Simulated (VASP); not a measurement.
# Si (P6_3/mmc) in VASP: notebook, part 2 of 2

VASP 6.6.1.

## Step 3: Single point, PBE

INCAR reads:

```
SYSTEM = Si
ALGO = Normal
EDIFF = 1E-7
ENCUT = 520
GGA = PE
ISIF = 2
ISMEAR = 0
LASPH = .True.
LCHARG = .False.
LREAL = .False.
LWAVE = .False.
NBANDS = 16
NELM = 80
PREC = Accurate
SIGMA = 0.05
```

KPOINTS reads:

```
k-points
0
Gamma
  12 12 6
  0 0 0
```

POSCAR reads:

```
Si
1.0
    3.9567452140      0.0000000000      0.0000000000
   -1.9783726070      3.4266418716      0.0000000000
    0.0000000000      0.0000000000      6.0292883571
Si
4
Direct
    0.3333333333      0.6666666667      0.0770726086
    0.6666666667      0.3333333333      0.5770726086
    0.3333333333      0.6666666667      0.4229273914
    0.6666666667      0.3333333333      0.9229273914
```

Potentials or basis: VASP PAW PBE potentials, release 64 (Si).

The run is started by

```sh
$ cat potpaw_PBE.64/Si/POTCAR > POTCAR
$ mpirun -np 1 vasp_std > vasp.out
```

Wall time 45 s (1 thread of AMD EPYC 9R45 (Zen 5), shared host); peak memory 0.2 GiB.

The run converged. Its results:

- Free energy: -20.4562 eV
- Pressure: 4.8 GPa
- Largest force: 4.721 eV/Å
- Band gap on the k mesh: none (metal or under the smearing width)

Forces in eV/Å, atoms in the order of the input:
```
Si   0.000  0.000 -4.721
Si   0.000  0.000 -4.721
Si   0.000  0.000  4.721
Si   0.000  0.000  4.721
```

Stress tensor (GPa, compression positive):
```
-8.16  0.00  0.00
 0.00 -8.16  0.00
 0.00  0.00 30.80
```

Levels at points of the mesh, in eV from the Fermi level:
```tsv
k point	band 4	band 5	band 6	band 7	band 8	band 9	band 10	band 11	band 12	band 13
(0.00, 0.00, 0.00)	-2.20	-2.20	-1.52	0.12	0.16	0.16	0.87	0.87	2.59	3.92
(0.50, 0.00, 0.00)	-5.59	-5.42	-3.88	-3.58	-1.16	-0.04	1.63	2.06	2.31	5.85
(0.00, 0.00, 0.50)	-4.77	-1.43	-1.43	-1.43	-1.43	1.20	1.20	2.45	2.45	2.45
(0.50, 0.00, 0.50)	-7.34	-2.86	-2.86	-2.75	-2.75	0.45	0.45	1.92	1.92	4.82
```

Caveat: forces of over 1 eV/Å show positions far from the minimum, so gaps and moduli don't describe the material at rest.

## Step 4: Single point, PBE

INCAR reads:

```
SYSTEM = Si
PREC = Accurate
ENCUT = 520
EDIFF = 1E-6
ISMEAR = 0
SIGMA = 0.05
LREAL = .FALSE.
LASPH = .TRUE.
NELM = 80
ALGO = Normal
ISIF = 2
LWAVE = .FALSE.
LCHARG = .FALSE.
GGA = PE
NBANDS = 16
```

KPOINTS reads:

```
Automatic mesh
0
G
  12 12 6
  0 0 0
```

POSCAR reads:

```
Si
1.0
    3.6973121707      0.0000000000      0.0000000000
   -1.8486560853      3.2019662655      0.0000000000
    0.0000000000      0.0000000000      6.9051002099
Si
4
Direct
    0.3333333333      0.6666666667      0.0864996323
    0.6666666667      0.3333333333      0.5864996323
    0.3333333333      0.6666666667      0.4135003677
    0.6666666667      0.3333333333      0.9135003677
```

Potentials or basis: VASP PAW PBE potentials, release 64 (Si).

The run is started by

```sh
$ cat potpaw_PBE.64/Si/POTCAR > POTCAR
$ mpirun -np 1 vasp_std > vasp.out
```

OUTCAR:

```text
SYSTEM = Si
   PREC = Accurate
   ENCUT = 520
   EDIFF = 1E-6
   ISMEAR = 0
   LREAL = .FALSE.
   LASPH = .TRUE.
   NELM = 80
   ISIF = 2
   GGA = PE

 ion  position               nearest neighbor table
   1  0.333  0.667  0.086-   3 2.26   4 2.45   4 2.45   4 2.45
   2  0.667  0.333  0.586-   4 2.26   3 2.45   3 2.45   3 2.45
   3  0.333  0.667  0.414-   1 2.26   2 2.45   2 2.45   2 2.45
   4  0.667  0.333  0.914-   2 2.26   1 2.45   1 2.45   1 2.45

  LATTYP: Found a hexagonal cell.
 ALAT       =     3.6973121707
 C/A-ratio  =     1.8676000000

[... 650 lines left out ...]

 [... further k-points ...]
[... 5 lines left out ...]
  --------------------------------------------------------------------------------------
  -------------------------------------------------------------------------------------
  Total        0.2891519      0.2891519     -3.4594007      0.0000000      0.0000000      0.0000000
  in kB        5.6671382      5.6671382    -67.8013900      0.0000000      0.0000000      0.0000000
  external PRESSURE =     -18.8223712 kB  Pullay stress =       0.0000000 kB

 VOLUME and BASIS-vectors are now :
 -----------------------------------------------------------------------------
  energy-cutoff  :      520.00
  volume of cell :       81.75
      direct lattice vectors                 reciprocal lattice vectors
     3.697312171  0.000000000  0.000000000     0.270466748  0.156154050  0.000000000
    -1.848656085  3.201966265  0.000000000     0.000000000  0.312308100  0.000000000
     0.000000000  0.000000000  6.905100210     0.000000000  0.000000000  0.144820491

 POSITION                                       TOTAL-FORCE (eV/Angst)
 -----------------------------------------------------------------------------------
     -0.00000      2.13464      0.59729        -0.000000      0.000000     -2.930436
      1.84866      1.06732      4.04984        -0.000000     -0.000000     -2.930436
     -0.00000      2.13464      2.85526         0.000000      0.000000      2.930436
      1.84866      1.06732      6.30781         0.000000      0.000000      2.930436
 -----------------------------------------------------------------------------------
    total drift:                               -0.000000      0.000000      0.000000

  FREE ENERGIE OF THE ION-ELECTRON SYSTEM (eV)
  ---------------------------------------------------
  free  energy   TOTEN  =       -20.5304942299 eV

  energy  without entropy=      -20.5283733704  energy(sigma->0) =      -20.52943380
```

Run time: 42 s. Hardware: 1 thread of AMD EPYC 9R45 (Zen 5), shared host; peak memory 0.19 GiB.

What came out:

| Item | Value |
| --- | --- |
| Free energy | -20.5305 eV |
| Pressure | -1.9 GPa |
| Largest force | 2.930 eV/Å |
| Band gap on the k mesh | none (metal or under the smearing width) |

Forces in eV/Å, atoms in the order of the input:
```
Si   0.000  0.000 -2.930
Si   0.000  0.000 -2.930
Si   0.000  0.000  2.930
Si   0.000  0.000  2.930
```

Stress tensor (GPa, compression positive):
```
 0.57  0.00  0.00
 0.00  0.57  0.00
 0.00  0.00 -6.78
```

Levels at points of the mesh, in eV from the Fermi level:
| k point | band 4 | band 5 | band 6 | band 7 | band 8 | band 9 | band 10 | band 11 | band 12 | band 13 |
| --- | --- | --- | --- | --- | --- | --- | --- | --- | --- | --- |
| (0.00, 0.00, 0.00) | -2.41 | -0.66 | -0.66 | 0.51 | 0.88 | 0.88 | 2.06 | 2.06 | 2.42 | 4.18 |
| (0.50, 0.00, 0.00) | -5.92 | -5.29 | -3.91 | -2.41 | -0.84 | 1.03 | 1.06 | 2.16 | 2.24 | 3.48 |
| (0.00, 0.00, 0.50) | -5.77 | -0.12 | -0.12 | -0.12 | -0.12 | 2.86 | 2.86 | 3.32 | 3.32 | 3.32 |
| (0.50, 0.00, 0.50) | -7.11 | -3.53 | -3.53 | -1.83 | -1.83 | -0.14 | -0.14 | 1.99 | 1.99 | 4.47 |

Caveat: forces of over 1 eV/Å show positions far from the minimum, so gaps and moduli don't describe the material at rest.

## Step 5: Single point, PBE

INCAR reads:

```
  PREC = Accurate
  ENCUT = 520
  EDIFF = 1E-6
  ISMEAR = 0
  SIGMA = 0.05
  LREAL = F
  LASPH = T
  NELM = 60
  ALGO = Normal
  ISIF = 2
  LWAVE = F
  LCHARG = T
  GGA = PE
  LELF = T
  LVHAR = T
  NBANDS = 16
```

KPOINTS reads:

```
regular mesh
0
Gamma
  12 12 6
```

POSCAR reads:

```
Si
1.0
    3.8182503661      0.0000000000      0.0000000000
   -1.9091251831      3.3067018151      0.0000000000
    0.0000000000      0.0000000000      6.4746071459
Si
4
Direct
    0.3333333333      0.6666666667      0.0676455848
    0.6666666667      0.3333333333      0.5676455848
    0.3333333333      0.6666666667      0.4323544152
    0.6666666667      0.3333333333      0.9323544152
```

The run is started by

```sh
$ cat potpaw_PBE.64/Si/POTCAR > POTCAR
$ mpirun -np 1 vasp_std > vasp.out
```

Run time: 35 s. Hardware: 1 thread of AMD EPYC 9R45 (Zen 5), shared host; peak memory 0.18 GiB.

Results (log left out):

```yaml
Free_energy: -21.6140 eV
Pressure: -0.2 GPa
Largest_force: 0.546 eV/Å
Band_gap_on_the_k_mesh: 0.41 eV, indirect (least direct gap 1.18 eV)
```

Forces in eV/Å, atoms in the order of the input:
```
Si   0.000  0.000 -0.546
Si   0.000  0.000 -0.546
Si   0.000  0.000  0.546
Si   0.000  0.000  0.546
```

Stress tensor (GPa, compression positive):
```
 0.45  0.00  0.00
 0.00  0.45  0.00
 0.00  0.00 -1.60
```

Levels at points of the mesh, in eV from the valence-band top:
| k point | band 4 | band 5 | band 6 | band 7 | band 8 | band 9 | band 10 | band 11 | band 12 | band 13 |
| --- | --- | --- | --- | --- | --- | --- | --- | --- | --- | --- |
| (0.00, 0.00, 0.00) | -1.47 | -1.47 | -0.89 | 0.00 | 0.00 | 1.18 | 1.82 | 1.92 | 1.92 | 3.37 |
| (0.50, 0.00, 0.00) | -6.09 | -4.86 | -3.24 | -3.03 | -1.47 | 0.45 | 2.20 | 2.50 | 2.83 | 3.99 |
| (0.00, 0.00, 0.50) | -4.65 | -0.90 | -0.90 | -0.90 | -0.90 | 1.89 | 1.89 | 2.92 | 2.92 | 2.92 |
| (0.50, 0.00, 0.50) | -7.31 | -2.80 | -2.80 | -2.42 | -2.42 | 0.65 | 0.65 | 1.57 | 1.57 | 5.24 |

## Step 6: The runs side by side

```tsv
cell	gap on the mesh (eV)	pressure (GPa)	largest force (eV/Å)
shift of Si1 along [0 0 1], its symmetry partners moved alike: -0.030 Å in the relaxed cell; c/a of the conventional cell at fixed volume 1.6097	0.25	0.0	0.46
shift of Si1 along [0 0 1], its symmetry partners moved alike: +0.090 Å in the relaxed cell; c/a of the conventional cell at fixed volume 1.5238	none	4.8	4.72
shift of Si1 along [0 0 1], its symmetry partners moved alike: +0.150 Å in the relaxed cell; c/a of the conventional cell at fixed volume 1.8676	none	-1.9	2.93
shift of Si1 along [0 0 1], its symmetry partners moved alike: +0.030 Å in the relaxed cell; c/a of the conventional cell at fixed volume 1.6957	0.41	-0.2	0.55
```

Alike in all rows: task single point; level PBE; potentials or basis VASP PAW PBE potentials, release 64 (Si); no spin polarisation; k mesh 12 × 12 × 6; cutoff (eV) 520; smearing gaussian 0.05 eV.

Caveats: forces of over 1 eV/Å show positions far from the minimum, so gaps and moduli don't describe the material at rest (some runs).

Total energies depend on the potentials used, so only differences within one code and one set of settings carry meaning.
